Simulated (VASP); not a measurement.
# ZnBr2 (C2/m): band edges, masses and strain, part 6 of 11

Wanted: where the band edges of ZnBr2 lie, how heavy the carriers are and how strain moves the gap. The start is a computed cell from the Materials Project.

VASP 6.6.1, plane waves and PAW; the level of theory is named at each step.

So far, least gap on mesh and path (eV): step 3 (bands on a dense mesh, PBEsol) 3.08; step 5 (bands with spin-orbit coupling, PBEsol, spin-orbit coupling) 3.03; step 8 (bands on the mesh of the strain series, PBEsol) 3.08.

### 9. Strained cell, atoms relaxed, strain hydrostatic -0.5 %

Level of this step: PBEsol; plane waves and PAW (Zn, Br) (VASP).

Strain can move atoms inside the cell where symmetry leaves them free, so a relaxation comes before the gap is read.

INCAR reads:

```
SYSTEM = ZnBr2
PREC = Accurate
ENCUT = 400
EDIFF = 1E-06
NELM = 100
ISMEAR = 0
SIGMA = 0.02
LREAL = .FALSE.
ALGO = Normal
GGA = PS
NBANDS = 19
LORBIT = 11
LWAVE = .FALSE.
LCHARG = .FALSE.
KPAR = 4
IBRION = 2
NSW = 30
ISIF = 2
EDIFFG = -0.003
```

POSCAR reads:

```
ZnBr2
1.0
    3.1446676500     -2.1298293400      0.0000000000
    3.1446676500      2.1298293400      0.0000000000
   -1.2344666500      0.0000000000      6.9210637850
Zn Br
1 2
Direct
    0.0000000000      0.0000000000      0.0000000000
    0.2703384834      0.2703384834      0.7969717345
    0.7296615166      0.7296615166      0.2030282655
```

KPOINTS reads:

```
Automatic mesh
0
Gamma
8 8 4
0 0 0
```

PAW data sets: Zn and Br (PBE family, release 64).

Launch:

```bash
> mpirun -np 4 vasp_std
```

The program printed:

```text
[... set-up lines as in an earlier step ...]
 entering main loop
       N       E                     dE             d eps       ncg     rms          rms(c)
DAV:   1     0.158994646498E+03    0.15899E+03   -0.10368E+04  2964   0.111E+03
DAV:   2     0.705631404934E+01   -0.15194E+03   -0.14638E+03  3439   0.252E+02
DAV:   3    -0.774633732284E+01   -0.14803E+02   -0.14740E+02  3460   0.845E+01
DAV:   4    -0.797602240596E+01   -0.22969E+00   -0.22954E+00  3620   0.116E+01
DAV:   5    -0.797794104842E+01   -0.19186E-02   -0.19185E-02  3576   0.991E-01    0.630E+00
DAV:   6    -0.759271327422E+01    0.38523E+00   -0.83179E-01  3415   0.325E+01    0.465E+00
DAV:   7    -0.756221758360E+01    0.30496E-01   -0.37801E-01  3383   0.441E+00    0.159E+00
DAV:   8    -0.755975857706E+01    0.24590E-02   -0.23683E-02  3776   0.208E+00    0.341E-01
DAV:   9    -0.755925105487E+01    0.50752E-03   -0.51218E-03  3615   0.153E+00    0.704E-02
DAV:  10    -0.755924946157E+01    0.15933E-05   -0.74142E-04  3872   0.435E-01    0.435E-02
DAV:  11    -0.755928025789E+01   -0.30796E-04   -0.11243E-04  3261   0.116E-01    0.172E-02
DAV:  12    -0.755928290824E+01   -0.26504E-05   -0.29231E-05  3564   0.911E-02    0.796E-03
DAV:  13    -0.755928269296E+01    0.21529E-06   -0.46900E-06  3609   0.514E-02
   1 F= -.75592827E+01 E0= -.75592827E+01  d E =-.755928E+01
 curvature:   0.00 expect dE= 0.000E+00 dE for cont linesearch  0.000E+00
 trial: gam= 0.00000 g(F)=  0.114E-02 g(S)=  0.000E+00 ort = 0.000E+00 (trialstep = 0.100E+01)
 search vector abs. value=  0.114E-02
 bond charge predicted
       N       E                     dE             d eps       ncg     rms          rms(c)
DAV:   1    -0.755993413708E+01   -0.65123E-03   -0.72980E-02  2988   0.128E+00    0.143E-01
DAV:   2    -0.756022826237E+01   -0.29413E-03   -0.31750E-03  3429   0.333E-01    0.438E-02
DAV:   3    -0.756021973503E+01    0.85273E-05   -0.24917E-05  3707   0.474E-02    0.310E-02
DAV:   4    -0.756021591488E+01    0.38202E-05   -0.16116E-05  3346   0.290E-02    0.108E-02
DAV:   5    -0.756021583683E+01    0.78046E-07   -0.24757E-06  3074   0.137E-02
   2 F= -.75602158E+01 E0= -.75602158E+01  d E =-.933144E-03
[...]
3 F= -.75608597E+01 E0= -.75608597E+01  d E =-.157697E-02
[...]
4 F= -.75608940E+01 E0= -.75608940E+01  d E =-.161132E-02
[...]
5 F= -.75608933E+01 E0= -.75608933E+01  d E =-.161057E-02
[...]
6 F= -.75608962E+01 E0= -.75608962E+01  d E =-.292942E-05
[...]
7 F= -.75609031E+01 E0= -.75609031E+01  d E =-.978529E-05
 curvature:  -3.88 expect dE=-0.426E-05 dE for cont linesearch -0.257E-05
 ZBRENT: increasing intervall
 opt :  13.8600  next Energy=    -7.560907 (dE=-0.137E-04)
 bond charge predicted
       N       E                     dE             d eps       ncg     rms          rms(c)
DAV:   1    -0.756087178436E+01    0.31474E-04   -0.10374E-02  2976   0.468E-01    0.326E-02
DAV:   2    -0.756090847303E+01   -0.36689E-04   -0.39920E-04  3252   0.117E-01    0.113E-02
DAV:   3    -0.756090773604E+01    0.73699E-06   -0.28551E-06  3533   0.131E-02
   8 F= -.75609077E+01 E0= -.75609077E+01  d E =-.144701E-04
 curvature:  -5.93 expect dE=-0.232E-05 dE for cont linesearch -0.211E-06
 trial: gam= 0.10280 g(F)=  0.391E-06 g(S)=  0.000E+00 ort =-0.287E-06 (trialstep = 0.388E+01)
 search vector abs. value=  0.356E-06
 reached required accuracy - stopping structural energy minimisation
```

Elapsed: 32 s, on 4 MPI ranks of Intel Xeon 6975P-C (Granite Rapids), shared host; peak memory 1 GiB.

From OUTCAR (step 9):

```text
   ENCUT  =  400.0 eV  29.40 Ry    5.42 a.u.   6.19  6.19 11.46*2*pi/ulx,y,z

   NELECT =      26.0000    total number of electrons

 E-fermi :  -1.0352

 k-point     1 :       0.0000    0.0000    0.0000
  band No.  band energies     occupation
    ...
      9      -2.0606      2.00000
     10      -1.6394      2.00000
     11      -1.4792      2.00000
     12      -1.2943      2.00000
     13      -1.2397      2.00000
     14       1.9472      0.00000
     15       3.8268      0.00000
     16       5.3090      0.00000
     17       7.1509      0.00000
     18       7.9017      0.00000
    ...

  Total       -0.7873072     -1.7743631     -0.1743003      0.0000000      0.0000000     -0.0004076
  in kB      -13.6060611    -30.6641321     -3.0122166      0.0000000      0.0000000     -0.0070445
  external PRESSURE =     -15.7608032 kB  Pullay stress =       0.0000000 kB

 POSITION                                       TOTAL-FORCE (eV/Angst)
 -----------------------------------------------------------------------------------
      0.00000      0.00000      0.00000        -0.000000     -0.000000      0.000000
      0.72616      0.00000      5.50338        -0.001311      0.000000      0.001527
      4.32870      0.00000      1.41768         0.001311      0.000000     -0.001527
 -----------------------------------------------------------------------------------
    total drift:                                0.000000      0.000000      0.000000

  FREE ENERGIE OF THE ION-ELECTRON SYSTEM (eV)
  ---------------------------------------------------
  free  energy   TOTEN  =        -7.5609077360 eV

  energy  without entropy=       -7.5609077360  energy(sigma->0) =       -7.56090774

[... 4 parts as in an earlier step ...]

[... 13 further parts left out ...]
```

The steps of the relaxation:

```tsv
step	energy less that of the first step (eV)	largest force (eV/Å)
1	0.0000	0.1086
2	-0.0009	0.0702
3	-0.0016	0.0165
4	-0.0016	0.0046
5	-0.0016	0.0052
6	-0.0016	0.0048
7	-0.0016	0.0034
8	-0.0016	0.0020
```

The atoms that moved most (Å):

```tsv
atom	dx	dy	dz	length
Br2	0.010	0.000	-0.013	0.016
Br3	-0.010	0.000	0.013	0.016
```

The relaxed structure:

```cif
data_structure
_symmetry_space_group_name_H-M 'P 1'
_symmetry_Int_Tables_number 1
_cell_length_a 3.7980
_cell_length_b 3.7980
_cell_length_c 7.0303
_cell_angle_alpha 98.360
_cell_angle_beta 98.360
_cell_angle_gamma 68.218
_cell_volume 92.71
loop_
_atom_site_label
_atom_site_type_symbol
_atom_site_fract_x
_atom_site_fract_y
_atom_site_fract_z
_atom_site_occupancy
Zn1 Zn 0.00000 0.00000 0.00000 1
Br2 Br 0.27153 0.27153 0.79516 1
Br3 Br 0.72847 0.72847 0.20484 1
```

Numbers from this step:

```
SCF cycles                     : 39
bands                          : 19
free energy (TOTEN)            : -7.561 eV
Fermi energy                   : -1.035 eV
pressure                       : -1.576 GPa
gap on the k-mesh              : 3.089 eV
least direct gap on the k-mesh : 3.187 eV
```

The relaxation ends 0.5 meV an atom lower, with a largest force of 0.0020 eV/Å.

### 10. Bands of the strained cell, strain hydrostatic -0.5 %

The gap is read at the strained, relaxed geometry.

Edit INCAR of step 9 so:

```diff
@@ -10,3 +10,3 @@
 GGA = PS
-NBANDS = 19
+NBANDS = 26
 LORBIT = 11
@@ -15,5 +15,2 @@
 KPAR = 4
-IBRION = 2
-NSW = 30
 ISIF = 2
-EDIFFG = -0.003
```

POSCAR reads:

```
ZnBr2
1.0
    3.1446676500     -2.1298293400      0.0000000000
    3.1446676500      2.1298293400      0.0000000000
   -1.2344666500      0.0000000000      6.9210637850
Zn Br
1 2
Direct
    0.0000000000      0.0000000000      0.0000000000
    0.2715337735      0.2715337735      0.7951637183
    0.7284662265      0.7284662265      0.2048362817
```

KPOINTS is that of step 9.

KPOINTS_OPT reads:

```
Line mode
16
Line-mode
Reciprocal
  0.00000000   0.00000000   0.00000000 GAMMA
 -0.50000000  -0.50000000   0.00000000 Y

 -0.50000000  -0.50000000   0.00000000 Y
 -0.52461403  -0.52461403   0.31338310 F

 -0.52461403  -0.52461403   0.31338310 F
 -0.50000000  -0.50000000   0.50000000 L

 -0.50000000  -0.50000000   0.50000000 L
 -0.65026107  -0.34973893   0.50000000 I

 -0.34973893   0.34973893   0.50000000 I1
  0.00000000   0.00000000   0.50000000 Z

  0.00000000   0.00000000   0.50000000 Z
 -0.47538597  -0.47538597   0.68661690 F1

 -0.50000000  -0.50000000   0.00000000 Y
 -0.63167368  -0.36832632   0.00000000 X1

 -0.36832632   0.36832632   0.00000000 X
  0.00000000   0.00000000   0.00000000 GAMMA

  0.00000000   0.00000000   0.00000000 GAMMA
 -0.50000000   0.00000000   0.00000000 N

 -0.50000000   0.00000000   0.50000000 M
  0.00000000   0.00000000   0.00000000 GAMMA
```

Launch:

```bash
> mpirun -np 4 vasp_std
```

The program printed:

```text
[... set-up lines as in an earlier step ...]
 entering main loop
       N       E                     dE             d eps       ncg     rms          rms(c)
DAV:   1     0.163680700957E+03    0.16368E+03   -0.97944E+03  4056   0.812E+02
DAV:   2     0.102370391569E+02   -0.15344E+03   -0.14222E+03  4474   0.211E+02
DAV:   3    -0.767934700911E+01   -0.17916E+02   -0.17739E+02  5058   0.753E+01
DAV:   4    -0.798039218338E+01   -0.30105E+00   -0.30082E+00  4592   0.107E+01
DAV:   5    -0.798242683846E+01   -0.20347E-02   -0.20345E-02  5192   0.825E-01    0.616E+00
DAV:   6    -0.760007346190E+01    0.38235E+00   -0.58588E-01  5006   0.236E+01    0.450E+00
DAV:   7    -0.756416374285E+01    0.35910E-01   -0.25661E-01  4816   0.289E+00    0.165E+00
DAV:   8    -0.756122184230E+01    0.29419E-02   -0.10541E-02  4670   0.670E-01    0.326E-01
DAV:   9    -0.756084372245E+01    0.37812E-03   -0.16737E-03  5566   0.454E-01    0.588E-02
DAV:  10    -0.756088086015E+01   -0.37138E-04   -0.20740E-04  4570   0.125E-01    0.436E-02
DAV:  11    -0.756090461141E+01   -0.23751E-04   -0.22846E-05  4458   0.389E-02    0.788E-03
DAV:  12    -0.756090642340E+01   -0.18120E-05   -0.60806E-06  4918   0.303E-02    0.291E-03
DAV:  13    -0.756090700719E+01   -0.58378E-06   -0.91157E-07  3904   0.575E-03
   1 F= -.75609070E+01 E0= -.75609070E+01  d E =-.214805E-17
 Start KPOINTS_OPT (optional k-point list driver)
k-point batch [1-78\160]
       N       E                     dE             ncg
DAV:   1     0.910233025233E+03   -0.51573E+05     4058
DAV:   2    -0.109434590939E+05   -0.11854E+05     4462
DAV:   3    -0.123161057109E+05   -0.13726E+04     5128
DAV:   4    -0.123387296985E+05   -0.22624E+02     4592
DAV:   5    -0.123388768052E+05   -0.14711E+00     5234
DAV:   6    -0.123388786746E+05   -0.18694E-02     4776
DAV:   7    -0.123388787074E+05   -0.32796E-04     5226
DAV:   8    -0.123388787080E+05   -0.59504E-06     3460
[...]
k-point batch [157-160\160]
       N       E                     dE             ncg
DAV:   1     0.366972752037E+05   -0.63926E+01      208
DAV:   2     0.360753328652E+05   -0.62194E+03      216
DAV:   3     0.360040848360E+05   -0.71248E+02      262
DAV:   4     0.360029135568E+05   -0.11713E+01      230
DAV:   5     0.360029054762E+05   -0.80806E-02      272
DAV:   6     0.360029053579E+05   -0.11827E-03      236
DAV:   7     0.360029053555E+05   -0.24557E-05      272
DAV:   8     0.360029053554E+05   -0.52612E-07      162
```

The job ended after 25 s (4 MPI ranks; peak memory 1.2 GiB).

OUTCAR, selected parts (step 10):

```text
   NELECT =      26.0000    total number of electrons

 E-fermi :  -1.0294

 k-point     1 :       0.0000    0.0000    0.0000
  band No.  band energies     occupation
    ...
      9      -2.0603      2.00000
     10      -1.6393      2.00000
     11      -1.4791      2.00000
     12      -1.2940      2.00000
     13      -1.2396      2.00000
     14       1.9475      0.00000
     15       3.8269      0.00000
     16       5.3093      0.00000
     17       7.1519      0.00000
     18       7.9020      0.00000
    ...

  Total       -0.7845415     -1.7701299     -0.1729749      0.0000000      0.0000000      0.0009709
  in kB      -13.5582645    -30.5909744     -2.9893124      0.0000000      0.0000000      0.0167781
  external PRESSURE =     -15.7128505 kB  Pullay stress =       0.0000000 kB

 POSITION                                       TOTAL-FORCE (eV/Angst)
 -----------------------------------------------------------------------------------
      0.00000      0.00000      0.00000        -0.000000     -0.000000      0.000000
      0.72616      0.00000      5.50338        -0.001153      0.000000      0.001589
      4.32870      0.00000      1.41768         0.001153      0.000000     -0.001589
 -----------------------------------------------------------------------------------
    total drift:                                0.000000     -0.000000      0.000000

  FREE ENERGIE OF THE ION-ELECTRON SYSTEM (eV)
  ---------------------------------------------------
  free  energy   TOTEN  =        -7.5609070072 eV

  energy  without entropy=       -7.5609070072  energy(sigma->0) =       -7.56090701

[... 7 parts as in an earlier step ...]

[... 10 further parts left out ...]
```

This step gave:

```
SCF cycles                        : 13
bands                             : 26
Fermi energy                      : -1.029 eV
pressure                          : -1.571 GPa
least gap on mesh and path        : 3.089 eV
least direct gap on mesh and path : 3.187 eV
```

The electronic bands at the labelled points (eV, zero at the valence-band top; v1 is the highest filled band, c1 the lowest empty one):

```tsv
point	v4	v3	v2	v1	c1	c2	c3	c4
Γ	-0.50	-0.34	-0.15	-0.10	3.09	4.97	6.45	8.29
0.53 of the way	-1.57	-1.23	-0.44	-0.31	4.08	5.60	7.63	7.92
Y	-2.20	-1.43	-0.61	-0.27	3.24	5.52	7.37	7.63
0.53 of the way	-2.19	-1.42	-0.62	-0.32	3.29	5.62	7.48	7.70
F	-2.17	-1.41	-0.65	-0.43	3.39	5.79	7.73	7.84
0.47 of the way	-2.16	-1.42	-0.67	-0.47	3.42	5.87	7.92	7.96
L	-2.16	-1.42	-0.67	-0.49	3.44	5.90	7.96	8.12
0.47 of the way	-2.34	-1.61	-0.64	-0.40	3.71	6.37	7.61	8.39
I	-2.49	-1.98	-0.49	-0.36	4.27	7.34	7.47	8.46
jump to I1	-2.49	-1.98	-0.49	-0.36	4.27	7.34	7.47	8.46
0.47 of the way	-1.63	-1.28	-0.53	-0.30	4.53	7.03	7.40	7.67
Z	-0.47	-0.37	-0.35	-0.13	3.73	5.00	6.48	7.68
0.53 of the way	-1.49	-1.16	-0.57	-0.45	4.19	6.11	7.64	7.82
F1	-2.17	-1.41	-0.65	-0.43	3.39	5.79	7.73	7.84
jump to Y	-2.20	-1.43	-0.61	-0.27	3.24	5.52	7.37	7.63
0.53 of the way	-2.35	-1.54	-0.67	-0.27	3.53	6.02	7.47	7.64
X1	-2.48	-1.81	-0.62	-0.39	4.05	7.01	7.52	8.06
jump to X	-2.48	-1.81	-0.62	-0.39	4.05	7.01	7.52	8.06
0.53 of the way	-1.68	-1.23	-0.66	-0.14	4.54	6.62	7.37	8.90
Γ	-0.50	-0.34	-0.15	-0.10	3.09	4.97	6.45	8.29
0.47 of the way	-1.43	-0.87	-0.26	-0.07	4.12	5.91	6.83	8.62
N	-1.89	-0.93	-0.56	-0.05	3.86	6.42	8.24	8.54
jump to M	-1.85	-0.84	-0.35	0.00	3.59	6.03	7.84	7.94
0.47 of the way	-1.58	-0.84	-0.24	-0.06	4.19	5.76	6.99	8.83
Γ	-0.50	-0.34	-0.15	-0.10	3.09	4.97	6.45	8.29
```

Of the projections kept (Zn, Br), the largest for each band there; the rest of the weight can lie on other orbitals:

```tsv
point	v4	v3	v2	v1	c1	c2	c3	c4
Γ	Br 0.89	Br 0.98	Br 0.85	Br 0.99	Zn 0.51	Zn 0.63	Zn 0.70	Br 0.62
Y	Br 0.90	Br 0.93	Br 0.90	Br 0.87	Zn 0.59	Zn 0.50	Br 0.71	Zn 0.52
F	Br 0.90	Br 0.93	Br 0.90	Br 0.87	Zn 0.58	Zn 0.50	Br 0.71	Zn 0.51
L	Br 0.90	Br 0.93	Br 0.90	Br 0.87	Zn 0.58	Zn 0.50	Zn 0.51	Br 0.72
I	Br 0.81	Br 0.89	Br 0.94	Br 0.89	Zn 0.52	Br 0.53	Zn 0.51	Br 0.62
I1	Br 0.81	Br 0.89	Br 0.94	Br 0.89	Zn 0.52	Br 0.53	Zn 0.51	Br 0.62
```

For the least gap on mesh and path, step 8 gave 3.08 eV; this run, with strain hydrostatic -0.5 %, gives 3.09 eV.

### 11. Strained cell, atoms relaxed, strain hydrostatic 0.5 %

Edit INCAR of step 10 so:

```diff
@@ -10,3 +10,3 @@
 GGA = PS
-NBANDS = 26
+NBANDS = 19
 LORBIT = 11
@@ -15,2 +15,5 @@
 KPAR = 4
+IBRION = 2
+NSW = 30
 ISIF = 2
+EDIFFG = -0.003
```

POSCAR reads:

```
ZnBr2
1.0
    3.1762723500     -2.1512346600      0.0000000000
    3.1762723500      2.1512346600      0.0000000000
   -1.2468733500      0.0000000000      6.9906222150
Zn Br
1 2
Direct
    0.0000000000      0.0000000000      0.0000000000
    0.2703384834      0.2703384834      0.7969717345
    0.7296615166      0.7296615166      0.2030282655
```

KPOINTS is that of step 10.

Launch:

```bash
> mpirun -np 4 vasp_std
```

The program printed:

```text
[... set-up lines as in an earlier step ...]
 entering main loop
       N       E                     dE             d eps       ncg     rms          rms(c)
DAV:   1     0.158756493137E+03    0.15876E+03   -0.10393E+04  2964   0.110E+03
DAV:   2     0.740066725406E+01   -0.15136E+03   -0.14539E+03  3473   0.252E+02
DAV:   3    -0.772587083633E+01   -0.15127E+02   -0.15065E+02  3437   0.847E+01
DAV:   4    -0.796733984438E+01   -0.24147E+00   -0.24132E+00  3642   0.117E+01
[...]
DAV:  11    -0.753262692592E+01   -0.34689E-04   -0.12485E-04  3208   0.151E-01    0.167E-02
DAV:  12    -0.753262870321E+01   -0.17773E-05   -0.43259E-05  3570   0.114E-01    0.762E-03
DAV:  13    -0.753262886499E+01   -0.16177E-06   -0.46480E-06  3603   0.488E-02
   1 F= -.75326289E+01 E0= -.75326289E+01  d E =-.753263E+01
[... from here on, the cycles between the ionic steps are left out ...]
   2 F= -.75335155E+01 E0= -.75335155E+01  d E =-.886644E-03
   3 F= -.75342512E+01 E0= -.75342512E+01  d E =-.162232E-02
   4 F= -.75342512E+01 E0= -.75342512E+01  d E =-.162233E-02
   5 F= -.75342583E+01 E0= -.75342583E+01  d E =-.705603E-05
   6 F= -.75342754E+01 E0= -.75342754E+01  d E =-.242282E-04
   7 F= -.75342892E+01 E0= -.75342892E+01  d E =-.380516E-04
[...]
reached required accuracy - stopping structural energy minimisation
```

It took 29 s on 4 MPI ranks; peak memory 1 GiB.

OUTCAR, selected parts (step 11):

```text
  Total       -1.1424674     -1.8331315     -0.1654225      0.0000000      0.0000000     -0.0023119
  in kB      -19.1603327    -30.7434678     -2.7743027      0.0000000      0.0000000     -0.0387722
  external PRESSURE =     -17.5593677 kB  Pullay stress =       0.0000000 kB

 POSITION                                       TOTAL-FORCE (eV/Angst)
 -----------------------------------------------------------------------------------
      0.00000      0.00000      0.00000         0.000000      0.000000      0.000000
      0.71189      0.00000      5.58273         0.000175      0.000000      0.000584
      4.39378      0.00000      1.40789        -0.000175      0.000000     -0.000584
 -----------------------------------------------------------------------------------
    total drift:                                0.000000      0.000000      0.000000

  FREE ENERGIE OF THE ION-ELECTRON SYSTEM (eV)
  ---------------------------------------------------
  free  energy   TOTEN  =        -7.5342892495 eV

  energy  without entropy=       -7.5342892495  energy(sigma->0) =       -7.53428925

[... 2 parts as in an earlier step ...]

[... 2 further parts left out ...]
[key lines of the parts left out:]
E-fermi :  -1.2525
```

Step by step:

```tsv
step	energy less that of the first step (eV)	largest force (eV/Å)
1	0.0000	0.1046
2	-0.0009	0.0706
3	-0.0016	0.0078
4	-0.0016	0.0075
5	-0.0016	0.0067
6	-0.0016	0.0043
7	-0.0017	0.0006
```

The atoms that moved most (Å):

```tsv
atom	dx	dy	dz	length
Br2	-0.012	0.000	0.011	0.016
Br3	0.012	0.000	-0.011	0.016
```

The relaxed structure:

```
Zn Br
1.0
     3.17627   -2.15123    0.00000
     3.17627    2.15123    0.00000
    -1.24687    0.00000    6.99062
Zn Br
1 2
Direct
  0.00000 0.00000 0.00000
  0.26881 0.26881 0.79860
  0.73119 0.73119 0.20140
```

The relaxation ends 0.6 meV an atom lower, with a largest force of 6.1e-4 eV/Å.

[end of part 6 of 11]

[Lines on the potential files, build, host, timing and source positions are cut from VASP's logs without a mark.]

[Logs are printed without paths, hosts, clocks, repeated set-up lines and the standing remarks that a program may print on its own settings, such as how far it seeks lower states.]

[Hosts, paths, dates, database ids (printed as entryN), source tags and the programs' standing remarks are cut or masked in the printed files.]

[In band tables of VASP the shares of atoms and orbitals are scaled to a sum of 1 inside the atoms' spheres.]

[Gaps and slopes under strain along one axis are those of the sampled path and mesh points; where strain splits equal valleys, another of them can be the edge.]
